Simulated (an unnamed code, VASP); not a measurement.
# YNiI in two plane-wave programs, part 2 of 2

One calculation is typed for both programs; each brings its own data sets and cutoff. How far apart do they land? The cell is invented: other elements were put on sites of a known structure type. It may not be a known or stable phase. The cell is taken from a series of VASP runs on this material, whose earlier steps may have relaxed, scaled or displaced it; both programs get it as it stands. Other levels of theory on this material are compared in a session of their own.

VASP 6.6.1 and the unnamed code.

So far: Starting point; the unnamed code: band structure, PBEsol.

## Step 3: VASP: band structure, PBEsol

Level of this step: PBEsol, spin-polarised from a ferromagnetic start (one magnetic atom a cell); plane waves and PAW (Y_sv, Ni, I); invented cell (VASP).

The same cell, functional, mesh and smearing now go to VASP, with its own data sets and cutoff.

Lines of VASP's logs that name or quote its potential files are left out.

The input, INCAR:

```
SYSTEM = YNiI
PREC = Accurate
ENCUT = 400
EDIFF = 1E-06
NELM = 100
ISMEAR = 0
SIGMA = 0.05
LREAL = .FALSE.
ALGO = Normal
GGA = PS
ISPIN = 2
MAGMOM = 0 1 0
LMAXMIX = 4
LORBIT = 11
LWAVE = .FALSE.
LCHARG = .FALSE.
```

The input, POSCAR:

```
YNiI
1.0
    4.2726828823      0.0000000000      0.0000000000
   -2.1363414412      3.7002519203      0.0000000000
    0.0000000000      0.0000000000      3.8455087570
Y Ni I
1 1 1
Direct
    0.0000000000      0.0000000000      0.0000000000
    0.3333333300      0.6666666700      0.5000000000
    0.6666666700      0.3333333300      0.5000000000
```

The input, KPOINTS:

```
Automatic mesh
0
Gamma
6 6 6
0 0 0
```

The input, KPOINTS_OPT:

```
Line mode
16
Line-mode
Reciprocal
  0.00000000   0.00000000   0.00000000 GAMMA
  0.50000000   0.00000000   0.00000000 M

  0.50000000   0.00000000   0.00000000 M
  0.33333333   0.33333333   0.00000000 K

  0.33333333   0.33333333   0.00000000 K
  0.00000000   0.00000000   0.00000000 GAMMA

  0.00000000   0.00000000   0.00000000 GAMMA
  0.00000000   0.00000000   0.50000000 A

  0.00000000   0.00000000   0.50000000 A
  0.50000000   0.00000000   0.50000000 L

  0.50000000   0.00000000   0.50000000 L
  0.33333333   0.33333333   0.50000000 H

  0.33333333   0.33333333   0.50000000 H
  0.00000000   0.00000000   0.50000000 A

  0.50000000   0.00000000   0.50000000 L
  0.50000000   0.00000000   0.00000000 M

  0.33333333   0.33333333   0.00000000 K
  0.33333333   0.33333333   0.50000000 H
```

The projector-augmented-wave data sets are Y_sv, Ni and I (PBE family, release 64).

Command:

```
> mpirun -np 1 vasp_std
```

Numbers of over 12 decimals in the logs are rounded to 6 here.

What it wrote:

```text
[banner, memory and clock lines left out]
running    1 mpi-ranks, on    1 nodes
 distrk:  each k-point on    1 cores,    1 groups
 distr:  one band on    1 cores,    1 groups

 POSCAR found type information on POSCAR Y NiI
 POSCAR found :  3 types and       3 ions
|                                                                             |
|               ----> ADVICE to this user running VASP <----                  |
|                                                                             |
|     You enforced a specific xc type in the INCAR file but a different       |
|     [... a line on the potential file left out ...]
|     I HOPE YOU KNOW WHAT YOU ARE DOING!                                     |
|                                                                             |

 LDA part: xc-table for (Slater+PW92), standard interpolation
 POSCAR, INCAR and KPOINTS ok, starting setup
 FFT: planning ... GRIDC
 FFT: planning ... GRID_SOFT
 FFT: planning ... GRID
 WAVECAR not read
 entering main loop
       N       E                     dE             d eps       ncg     rms          rms(c)
DAV:   1     0.147194534688E+03    0.14719E+03   -0.11249E+04  2128   0.124E+03
DAV:   2    -0.666247114404E+01   -0.15386E+03   -0.14964E+03  2167   0.297E+02
DAV:   3    -0.161223237004E+02   -0.94599E+01   -0.92843E+01  2791   0.732E+01
DAV:   4    -0.165134423062E+02   -0.39112E+00   -0.38919E+00  3204   0.125E+01
DAV:   5    -0.165217996495E+02   -0.83573E-02   -0.83501E-02  2779   0.184E+00    0.291E+01
DAV:   6    -0.171530250878E+02   -0.63123E+00   -0.17500E+01  2592   0.476E+01    0.170E+01
DAV:   7    -0.165940515985E+02    0.55897E+00   -0.20138E+01  2802   0.588E+01    0.172E+01
DAV:   8    -0.158667744633E+02    0.72728E+00   -0.98887E+00  2809   0.312E+01    0.380E+00
DAV:   9    -0.158153098410E+02    0.51465E-01   -0.39415E-01  3077   0.691E+00    0.161E+00
DAV:  10    -0.158126404568E+02    0.26694E-02   -0.37536E-02  3229   0.146E+00    0.112E+00
DAV:  11    -0.158119641644E+02    0.67629E-03   -0.53549E-03  2839   0.537E-01    0.192E-01
DAV:  12    -0.158118618052E+02    0.10236E-03   -0.10662E-03  2988   0.355E-01    0.904E-02
DAV:  13    -0.158118341738E+02    0.27631E-04   -0.11174E-04  2699   0.623E-02    0.471E-02
DAV:  14    -0.158118298984E+02    0.42754E-05   -0.16485E-05  3366   0.292E-02    0.163E-02
DAV:  15    -0.158118291946E+02    0.70378E-06   -0.21980E-06  1584   0.139E-02
   1 F= -.15811829E+02 E0= -.15811502E+02  d E =-.655071E-03  mag=     0.0000
 Start KPOINTS_OPT (optional k-point list driver)
k-point batch [1-28\144]
       N       E                     dE             ncg
DAV:   1     0.235612352269E+04   -0.10848E+05     2128
DAV:   2    -0.195469278360E+04   -0.43108E+04     2201
DAV:   3    -0.222894501723E+04   -0.27425E+03     2725
DAV:   4    -0.224218066528E+04   -0.13236E+02     3198
DAV:   5    -0.224245702513E+04   -0.27636E+00     2862
DAV:   6    -0.224246459524E+04   -0.75701E-02     3259
DAV:   7    -0.224246470131E+04   -0.10607E-03     2765
DAV:   8    -0.224246470301E+04   -0.16970E-05     2376
DAV:   9    -0.224246470321E+04   -0.19809E-06     1786
[...]
k-point batch [141-144\144]
       N       E                     dE             ncg
DAV:   1     0.185672521420E+05   -0.33526E+04      304
DAV:   2     0.179582216349E+05   -0.60903E+03      322
DAV:   3     0.179237092881E+05   -0.34512E+02      427
DAV:   4     0.179226779323E+05   -0.10314E+01      445
DAV:   5     0.179226647975E+05   -0.13135E-01      442
DAV:   6     0.179226643204E+05   -0.47712E-03      444
DAV:   7     0.179226643183E+05   -0.21475E-05      442
DAV:   8     0.179226643182E+05   -0.38690E-07      313
```

From OUTCAR (step 3):

```text
ion  position               nearest neighbor table
   1  0.000  0.000  0.000-   2 3.13   3 3.13   2 3.13   3 3.13   3 3.13   3 3.13   2 3.13   2 3.13
                             3 3.13   3 3.13   2 3.13   2 3.13
   2  0.333  0.667  0.500-   3 2.47   3 2.47   3 2.47   1 3.13   1 3.13   1 3.13   1 3.13   1 3.13
                             1 3.13
   3  0.667  0.333  0.500-   2 2.47   2 2.47   2 2.47   1 3.13   1 3.13   1 3.13   1 3.13   1 3.13
                             1 3.13

  LATTYP: Found a hexagonal cell.
 ALAT       =     4.2726828823
 C/A-ratio  =     0.9000220384

 Subroutine GETGRP returns: Found 12 space group operations
 (whereof 12 operations were pure point group operations)

The static configuration has the point symmetry D_3h.

 Found     28 irreducible k-points:

   k-points           NKPTS =     28   k-points in BZ     NKDIM =     28   number of bands    NBANDS=     19

   dimension x,y,z NGX =    28 NGY =   28 NGZ =   28
   dimension x,y,z NGXF=    56 NGYF=   56 NGZF=   56

   ENCUT  =  400.0 eV  29.40 Ry    5.42 a.u.   6.97  6.97  6.27*2*pi/ulx,y,z

   NELECT =      28.0000    total number of electrons

 k-points in reciprocal lattice and weights: Automatic mesh
   0.00000000  0.00000000  0.00000000       0.005
   0.16666667  0.00000000  0.00000000       0.028
   0.33333333  0.00000000  0.00000000       0.028
   0.50000000  0.00000000  0.00000000       0.014
   0.16666667  0.16666667  0.00000000       0.028
   0.33333333  0.16666667  0.00000000       0.056
   0.33333333  0.33333333  0.00000000       0.009
   0.00000000  0.00000000  0.16666667       0.009
   0.16666667  0.00000000  0.16666667       0.056
[...]
0.33333333  0.16666667  0.50000000       0.056
   0.33333333  0.33333333  0.50000000       0.009

 average (electrostatic) potential at core
       1 -32.3738       2 -82.7505       3 -90.1422

 E-fermi :   8.7364

 spin component 1
 k-point     1 :       0.0000    0.0000    0.0000
  band No.  band energies     occupation
    ...
     11       6.4269      1.00000
     12       6.7165      1.00000
     13       7.0319      1.00000
     14       7.0319      1.00000
     15       8.6906      0.90278
     16      10.6082      0.00000
     17      10.6082      0.00000
     18      10.6563      0.00000
     19      10.6563      0.00000

 k-point     2 :       0.1667    0.0000    0.0000
  band No.  band energies     occupation
    ...
     10       6.3790      1.00000
     11       6.5110      1.00000
     12       6.5116      1.00000
     13       6.8663      1.00000
     14       7.5296      1.00000
     15       8.9835      0.00000
     16       9.9126      0.00000
     17      10.4256      0.00000
     18      10.6671      0.00000
     19      11.0141      0.00000

 k-point     3 :       0.3333    0.0000    0.0000
  band No.  band energies     occupation
    ...
     10       6.1344      1.00000
     11       6.2864      1.00000
     12       6.4904      1.00000
     13       6.8252      1.00000
     14       7.7251      1.00000
     15       9.7229      0.00000
     16      10.5186      0.00000
     17      10.5823      0.00000
     18      10.6867      0.00000
     19      11.0111      0.00000

 k-point     4 :       0.5000    0.0000    0.0000
  band No.  band energies     occupation
    ...
     10       6.1832      1.00000
     11       6.2417      1.00000
     12       6.2899      1.00000
     13       7.0671      1.00000
     14       7.7216      1.00000
     15      10.4649      0.00000
     16      10.6241      0.00000
     17      10.6556      0.00000
     18      10.6956      0.00000
     19      10.8244      0.00000

 k-point     5 :       0.1667    0.1667    0.0000
  band No.  band energies     occupation
    ...
     10       6.1257      1.00000
     11       6.3768      1.00000
     12       6.5441      1.00000
     13       6.6816      1.00000
     14       8.1818      1.00000
     15       9.1408      0.00000
     16      10.0143      0.00000
     17      10.2782      0.00000
     18      10.8206      0.00000
     19      11.6511      0.00000

 k-point     6 :       0.3333    0.1667    0.0000
  band No.  band energies     occupation
    ...
     10       6.1130      1.00000
     11       6.3329      1.00000
     12       6.3660      1.00000
     13       7.0463      1.00000
     14       8.2676      1.00000
     15       9.4597      0.00000
     16       9.5889      0.00000
     17      10.6160      0.00000
     18      11.5462      0.00000
     19      12.0227      0.00000

  Total        0.0066959      0.0066959      0.0115067     -0.0000000      0.0000000      0.0000000
  in kB        0.1764543      0.1764543      0.3032315     -0.0000000      0.0000000      0.0000000
  external PRESSURE =       0.2187134 kB  Pullay stress =       0.0000000 kB

  energy-cutoff  :      400.00
  volume of cell :       60.80
      direct lattice vectors                 reciprocal lattice vectors
     4.272682882  0.000000000  0.000000000     0.234044985  0.135125935  0.000000000
    -2.136341441  3.700251920  0.000000000     0.000000000  0.270251870  0.000000000
     0.000000000  0.000000000  3.845508757     0.000000000  0.000000000  0.260043615

 POSITION                                       TOTAL-FORCE (eV/Angst)
 -----------------------------------------------------------------------------------
      0.00000      0.00000      0.00000        -0.000000      0.000000      0.000000
     -0.00000      2.46683      1.92275         0.000000      0.000000      0.000000
      2.13634      1.23342      1.92275        -0.000000      0.000000      0.000000
 -----------------------------------------------------------------------------------
    total drift:                               -0.000000      0.000000      0.000000

  FREE ENERGIE OF THE ION-ELECTRON SYSTEM (eV)
  ---------------------------------------------------
  free  energy   TOTEN  =       -15.8118291946 eV

  energy  without entropy=      -15.8111741239  energy(sigma->0) =      -15.81150166

 total charge
# of ion       s       p       d       f       tot
--------------------------------------------------
    1        2.171   6.256   1.117   0.042   9.585
    2        0.419   0.450   8.540   0.000   9.408
    3        1.485   2.679   0.205   0.000   4.370
--------------------------------------------------
tot          4.075   9.385   9.861   0.042  23.363

 magnetization (x)
# of ion       s       p       d       f       tot
--------------------------------------------------
    1        0.000   0.000   0.000   0.000   0.000
    2       -0.000  -0.000  -0.000   0.000  -0.000
    3       -0.000  -0.000   0.000   0.000  -0.000
--------------------------------------------------
tot         -0.000  -0.000   0.000   0.000  -0.000

[... 6 further parts left out ...]
```

The run ends at a pressure of 0.02 GPa.

## Step 4: Comparison

Known differences besides the potentials themselves: the data sets hold 46 valence electrons in the unnamed code (default PAW (the set named soft_2) files) and 28 in VASP; the cutoff is 420 eV in the unnamed code and 400 eV in VASP; the unnamed code makes its cores anew for this functional, VASP keeps those of its PBE data sets; VASP leaves aspherical gradient terms in its spheres out (LASPH is not set), the unnamed code keeps them. Total energies have different zeros and are not compared.

Compared:

| quantity | unnamed code | VASP | difference |
| --- | --- | --- | --- |
| pressure (GPa) | 0.17 | 0.02 | +0.14 |

## Step 5: Outcome

| Quantity | Value |
| --- | --- |
| difference in pressure (band structure, PBEsol) | 0.14 GPa |

In words: The difference in pressure is 0.14 GPa (band structure, PBEsol), within the 1 GPa picked in this series as the mark of a large difference. 3 further runs of this series are not shown here. How closely two codes agree says nothing of how well the functional describes the real material.

[Lines on the potential files, build, host, timing and source positions are cut from VASP's logs without a mark.]

[Logs are printed without paths, hosts, clocks, repeated set-up lines and the standing remarks that a program may print on its own settings, such as how far it seeks lower states.]

[Hosts, paths, dates, database ids (printed as entryN), source tags and the programs' standing remarks are cut or masked in the printed files.]
